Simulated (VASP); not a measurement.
# A VASP study of FeSi (SCAN): structure first, properties next

How well does SCAN reproduce what experiment finds for FeSi? The cell is relaxed first, and properties follow on it. The steps: full relaxation (SCAN), second relaxation, density, ELF and potential (SCAN), band structure (SCAN), total and projected DOS (SCAN), volume scan with SCAN, fit for SCAN, independent-particle dielectric function (SCAN), band structure (HSE06) and band structure (TB-mBJ). Left out of this account: 1 further run (phonons: its modes failed a check). The start is a cell from a database of measured crystal structures.

Calculated with VASP 6.6.1; SCAN, spin-polarised from a ferromagnetic start; plane waves and PAW (Fe, Si), in the first sound run; inputs show where later runs differ.

The experiments to compare with:

For FeSi, cubic B20 (FeSi type) (phase-pure, arc-melted from the elements in 1:1 ratio), “Evolving Highly Active Oxidic Iron(III) Phase from Corrosion of Intermetallic Iron Silicide to Master Efficient Electrocatalytic Water Oxidation and Selective Oxygenation of 5‐Hydroxymethylfurfural” (2021, pmc:11468827) gives, by powder X-ray diffraction with Rietveld refinement: lattice constant a (cubic lattice parameter a) 4.48768 ± 6e-05 Å.

“Electron-phonon interaction and spectral weight transfer in Fe1-xCoxSi” (2009, arxiv:0901.1014) reports for FeSi, cubic FeSi (B20), by spectroscopic ellipsometry (tri-arc Czochralski single crystal, 7 K): band gap (direct optical gap) 73 meV [from linear extrapolation of (ε2ω²)² after phonon subtraction].

The database entry behind the starting cell differs from later determinations by our own check (an axis about 1.4 % long against later determinations), so it need not match the best structure at ambient conditions.

## (1) Set-up

Before any relaxation, the start is as follows. The structure is cubic, space group P2_13 (No. 198). Conventional cell: a = 4.551 Å, b = 4.551 Å, c = 4.551 Å, α = 90.00°, β = 90.00°, γ = 90.00°. Nearest to Fe lie 7 Si at 2.32 to 2.55 Å. Nearest to Si lie 7 Fe at 2.32 to 2.55 Å. Farther neighbours are not listed.

## (2) Full relaxation (SCAN)

Properties are meant for the cell that this level of theory prefers, so cell and atoms are relaxed first (ISIF = 3) until forces and stress are small; EDIFFG sets the threshold. SCAN adds the kinetic-energy density; it is numerically more delicate than r2SCAN.

INCAR

```
SYSTEM = FeSi
PREC = Accurate
ENCUT = 400
EDIFF = 1E-06
NELM = 100
ISMEAR = 0
SIGMA = 0.05
LREAL = .FALSE.
ALGO = Normal
METAGGA = SCAN
LASPH = .TRUE.
NBANDS = 43
ISPIN = 2
MAGMOM = 3 3 3 3 0 0 0 0
LMAXMIX = 4
LORBIT = 11
LWAVE = .FALSE.
LCHARG = .FALSE.
KPAR = 4
IBRION = 2
NSW = 60
ISIF = 3
EDIFFG = -0.01
```

POSCAR

```
FeSi
1.0
    4.5507000000      0.0000000000      0.0000000000
    0.0000000000      4.5507000000      0.0000000000
    0.0000000000      0.0000000000      4.5507000000
Fe Si
4 4
Direct
    0.1365200000      0.1365200000      0.1365200000
    0.3634800000      0.8634800000      0.6365200000
    0.6365200000      0.3634800000      0.8634800000
    0.8634800000      0.6365200000      0.3634800000
    0.8424000000      0.8424000000      0.8424000000
    0.6576000000      0.1576000000      0.3424000000
    0.3424000000      0.6576000000      0.1576000000
    0.1576000000      0.3424000000      0.6576000000
```

KPOINTS

```
Automatic mesh
0
Gamma
6 6 6
0 0 0
```

Potentials, in the order of the species: Fe and Si (PBE family, release 64).

Launch:

```bash
mpirun -np 4 vasp_std
```

What it wrote:

```text
[banner, memory and clock lines left out]
running    4 mpi-ranks, on    1 nodes
 distrk:  each k-point on    1 cores,    4 groups
 distr:  one band on    1 cores,    1 groups

 POSCAR found type information on POSCAR FeSi
 POSCAR found :  2 types and       8 ions
|                                                                             |
|               ----> ADVICE to this user running VASP <----                  |
|                                                                             |
|     You enforced a specific xc type in the INCAR file but a different       |
|     [... a line on the potential file left out ...]
|     I HOPE YOU KNOW WHAT YOU ARE DOING!                                     |
|                                                                             |

 LDA part: xc-table for (None), standard interpolation
 POSCAR, INCAR and KPOINTS ok, starting setup
 FFT: planning ... GRIDC
 FFT: planning ... GRID_SOFT
 FFT: planning ... GRID
 WAVECAR not read
 entering main loop
       N       E                     dE             d eps       ncg     rms          rms(c)
DAV:   1     0.250567800647E+03    0.25057E+03   -0.16422E+04  4128   0.104E+03
DAV:   2    -0.100201110724E+03   -0.35077E+03   -0.32657E+03  4152   0.280E+02
DAV:   3    -0.125115011324E+03   -0.24914E+02   -0.23250E+02  4784   0.891E+01
DAV:   4    -0.125960016532E+03   -0.84501E+00   -0.83715E+00  5400   0.157E+01
DAV:   5    -0.125984648808E+03   -0.24632E-01   -0.24610E-01  5247   0.240E+00    0.348E+01
DAV:   6    -0.129571159681E+03   -0.35865E+01   -0.99038E+01  5161   0.134E+02    0.389E+01
DAV:   7    -0.113902276677E+03    0.15669E+02   -0.38066E+01  4933   0.867E+01    0.935E+00
DAV:   8    -0.115116024525E+03   -0.12137E+01   -0.39171E+00  4339   0.966E+00    0.433E+00
DAV:   9    -0.115040012820E+03    0.76012E-01   -0.36807E-01  5961   0.558E+00    0.212E+00
DAV:  10    -0.115034439324E+03    0.55735E-02   -0.97186E-02  5142   0.224E+00    0.935E-01
DAV:  11    -0.115035956972E+03   -0.15176E-02   -0.12861E-02  5174   0.798E-01    0.325E-01
DAV:  12    -0.115036643962E+03   -0.68699E-03   -0.27055E-03  4970   0.352E-01    0.153E-01
DAV:  13    -0.115037008735E+03   -0.36477E-03   -0.43164E-04  5337   0.145E-01    0.669E-02
DAV:  14    -0.115037096974E+03   -0.88238E-04   -0.16113E-04  5788   0.987E-02    0.261E-02
DAV:  15    -0.115037153112E+03   -0.56138E-04   -0.39964E-05  4414   0.441E-02    0.154E-02
DAV:  16    -0.115037168948E+03   -0.15836E-04   -0.15625E-05  5459   0.284E-02    0.856E-03
DAV:  17    -0.115037171816E+03   -0.28687E-05   -0.69380E-06  4905   0.181E-02    0.396E-03
DAV:  18    -0.115037172284E+03   -0.46789E-06   -0.21124E-06  3171   0.102E-02
   1 F= -.11503717E+03 E0= -.11503390E+03  d E =-.115037E+03  mag=     4.5187
 curvature:   0.00 expect dE= 0.000E+00 dE for cont linesearch  0.000E+00
 trial: gam= 0.00000 g(F)=  0.350E-02 g(S)=  0.168E+01 ort = 0.000E+00 (trialstep = 0.100E+01)
 search vector abs. value=  0.169E+01
 bond charge predicted
       N       E                     dE             d eps       ncg     rms          rms(c)
DAV:   1    -0.126720913229E+03   -0.11684E+02   -0.17123E+02  4625   0.148E+02    0.383E+01
DAV:   2    -0.123003856637E+03    0.37171E+01   -0.59529E+01  5094   0.120E+02    0.268E+01
DAV:   3    -0.114807011682E+03    0.81968E+01   -0.22561E+01  4876   0.725E+01    0.806E+00
DAV:   4    -0.115033226808E+03   -0.22622E+00   -0.24080E+00  4262   0.995E+00    0.399E+00
DAV:   5    -0.114886111072E+03    0.14712E+00   -0.21125E-01  6316   0.536E+00    0.248E+00
DAV:   6    -0.114859436085E+03    0.26675E-01   -0.48382E-02  4565   0.151E+00    0.868E-01
DAV:   7    -0.114856920287E+03    0.25158E-02   -0.12808E-02  5396   0.725E-01    0.318E-01
DAV:   8    -0.114857670229E+03   -0.74994E-03   -0.24627E-03  5781   0.410E-01    0.228E-01
DAV:   9    -0.114857917600E+03   -0.24737E-03   -0.14400E-03  6304   0.343E-01    0.115E-01
DAV:  10    -0.114858002267E+03   -0.84667E-04   -0.37341E-04  5968   0.154E-01    0.701E-02
DAV:  11    -0.114857965505E+03    0.36762E-04   -0.21062E-04  6238   0.126E-01    0.588E-02
DAV:  12    -0.114858055483E+03   -0.89978E-04   -0.37024E-04  6291   0.188E-01    0.642E-02
DAV:  13    -0.114858091546E+03   -0.36063E-04   -0.91127E-05  5069   0.738E-02    0.853E-02
DAV:  14    -0.114858139371E+03   -0.47825E-04   -0.43284E-05  6123   0.689E-02    0.896E-02
DAV:  15    -0.114858131139E+03    0.82322E-05   -0.80031E-05  6236   0.987E-02    0.802E-02
DAV:  16    -0.114858132418E+03   -0.12795E-05   -0.62739E-05  6347   0.860E-02    0.720E-02
DAV:  17    -0.114858141634E+03   -0.92153E-05   -0.82552E-05  6298   0.105E-01    0.727E-02
DAV:  18    -0.114858151652E+03   -0.10018E-04   -0.19543E-04  6309   0.158E-01    0.920E-02
DAV:  19    -0.114858145509E+03    0.61424E-05   -0.37534E-05  4245   0.486E-02    0.767E-02
DAV:  20    -0.114858123914E+03    0.21596E-04   -0.19755E-04  6220   0.162E-01    0.491E-02
DAV:  21    -0.114858126593E+03   -0.26795E-05   -0.13088E-04  6379   0.117E-01    0.547E-02
DAV:  22    -0.114858134284E+03   -0.76911E-05   -0.13277E-04  6312   0.131E-01    0.670E-02
DAV:  23    -0.114858164456E+03   -0.30171E-04   -0.65794E-05  6344   0.788E-02    0.863E-02
DAV:  24    -0.114858162453E+03    0.20025E-05   -0.32226E-05  6194   0.646E-02    0.908E-02
DAV:  25    -0.114858145860E+03    0.16593E-04   -0.10550E-04  6265   0.117E-01    0.837E-02
DAV:  26    -0.114858141623E+03    0.42370E-05   -0.10328E-04  6363   0.110E-01    0.763E-02
DAV:  27    -0.114858144984E+03   -0.33604E-05   -0.18754E-04  6295   0.158E-01    0.879E-02
DAV:  28    -0.114858121450E+03    0.23534E-04   -0.17354E-04  6381   0.141E-01    0.108E-01
DAV:  29    -0.114858132303E+03   -0.10853E-04   -0.12418E-04  6188   0.125E-01    0.689E-02
DAV:  30    -0.114858129636E+03    0.26668E-05   -0.11899E-04  6316   0.118E-01    0.546E-02
DAV:  31    -0.114858135522E+03   -0.58863E-05   -0.30507E-05  6395   0.519E-02    0.597E-02
DAV:  32    -0.114858134288E+03    0.12344E-05   -0.89493E-06  5873   0.342E-02    0.604E-02
DAV:  33    -0.114858136237E+03   -0.19494E-05   -0.25002E-06  3326   0.128E-02    0.635E-02
DAV:  34    -0.114858134088E+03    0.21498E-05   -0.77492E-07  2139   0.117E-02    0.629E-02
DAV:  35    -0.114858135102E+03   -0.10139E-05   -0.73824E-07  2127   0.622E-03    0.640E-02
DAV:  36    -0.114858134928E+03    0.17307E-06   -0.17849E-07  2121   0.519E-03
   2 F= -.11485813E+03 E0= -.11485396E+03  d E =0.179037E+00  mag=     3.6066
[... from here on, the cycles between the ionic steps are left out ...]
   3 F= -.11548024E+03 E0= -.11547789E+03  d E =-.443065E+00  mag=     4.1110
   4 F= -.11548037E+03 E0= -.11547797E+03  d E =-.443195E+00  mag=     4.0979
   5 F= -.11547992E+03 E0= -.11547750E+03  d E =-.442747E+00  mag=     4.0887
   6 F= -.11549388E+03 E0= -.11549151E+03  d E =-.139613E-01  mag=     4.1014
   7 F= -.11549807E+03 E0= -.11549576E+03  d E =-.181520E-01  mag=     4.1097
   8 F= -.11549838E+03 E0= -.11549609E+03  d E =-.184651E-01  mag=     4.1119
   9 F= -.11549839E+03 E0= -.11549610E+03  d E =-.184741E-01  mag=     4.1123
  10 F= -.11549903E+03 E0= -.11549681E+03  d E =-.637080E-03  mag=     4.1229
  11 F= -.11549911E+03 E0= -.11549687E+03  d E =-.711833E-03  mag=     4.1208
  12 F= -.11549902E+03 E0= -.11549676E+03  d E =-.623211E-03  mag=     4.1180
 curvature:  -0.27 expect dE=-0.523E-04 dE for cont linesearch -0.142E-06
 trial: gam= 0.19655 g(F)=  0.111E-03 g(S)=  0.859E-04 ort =-0.246E-04 (trialstep = 0.978E+00)
 search vector abs. value=  0.231E-03
 bond charge predicted
       N       E                     dE             d eps       ncg     rms          rms(c)
DAV:   1    -0.115499174220E+03   -0.15747E-03   -0.15250E-02  5085   0.666E-01    0.114E-01
DAV:   2    -0.115499080776E+03    0.93444E-04   -0.12266E-03  5893   0.444E-01    0.104E-01
DAV:   3    -0.115499045406E+03    0.35369E-04   -0.33999E-04  5445   0.244E-01    0.229E-02
DAV:   4    -0.115499024521E+03    0.20886E-04   -0.35736E-05  4599   0.394E-02    0.163E-02
DAV:   5    -0.115499009733E+03    0.14788E-04   -0.88709E-06  5734   0.303E-02    0.512E-03
DAV:   6    -0.115499013375E+03   -0.36418E-05   -0.90616E-07  2410   0.668E-03    0.314E-03
DAV:   7    -0.115499008946E+03    0.44291E-05   -0.21054E-07  2184   0.322E-03    0.177E-03
DAV:   8    -0.115499010057E+03   -0.11112E-05   -0.13029E-07  2145   0.246E-03    0.502E-04
DAV:   9    -0.115499009806E+03    0.25109E-06   -0.35725E-08  2127   0.155E-03
  13 F= -.11549901E+03 E0= -.11549673E+03  d E =0.713959E-05  mag=     4.1151
 trial-energy change:    0.000007  1 .order   -0.000094   -0.000188    0.000000
 step:   0.9762(harm=  0.9762)  dis= 0.00074  next Energy=  -115.499111 (dE=-0.937E-04)
 reached required accuracy - stopping structural energy minimisation
```

Elapsed: 23 min, on 4 MPI ranks of AMD EPYC 7R43, shared host; peak memory 0.96 GiB; 1.6 h of CPU time.

The logs omit lines about the potential files and the build; timing stands in the text.

[end of part 1 of 9]

[Lines on the potential files, build, host, timing and source positions are cut from VASP's logs without a mark.]

[Logs are printed without paths, hosts, clocks, repeated set-up lines and the standing remarks that a program may print on its own settings, such as how far it seeks lower states.]

[Hosts, paths, dates, database ids (printed as entryN), source tags and the programs' standing remarks are cut or masked in the printed files.]

[A measured line is paired with the nearest computed mode of its activity, which favours agreement.]

[In band tables of VASP the shares of atoms and orbitals are scaled to a sum of 1 inside the atoms' spheres.]
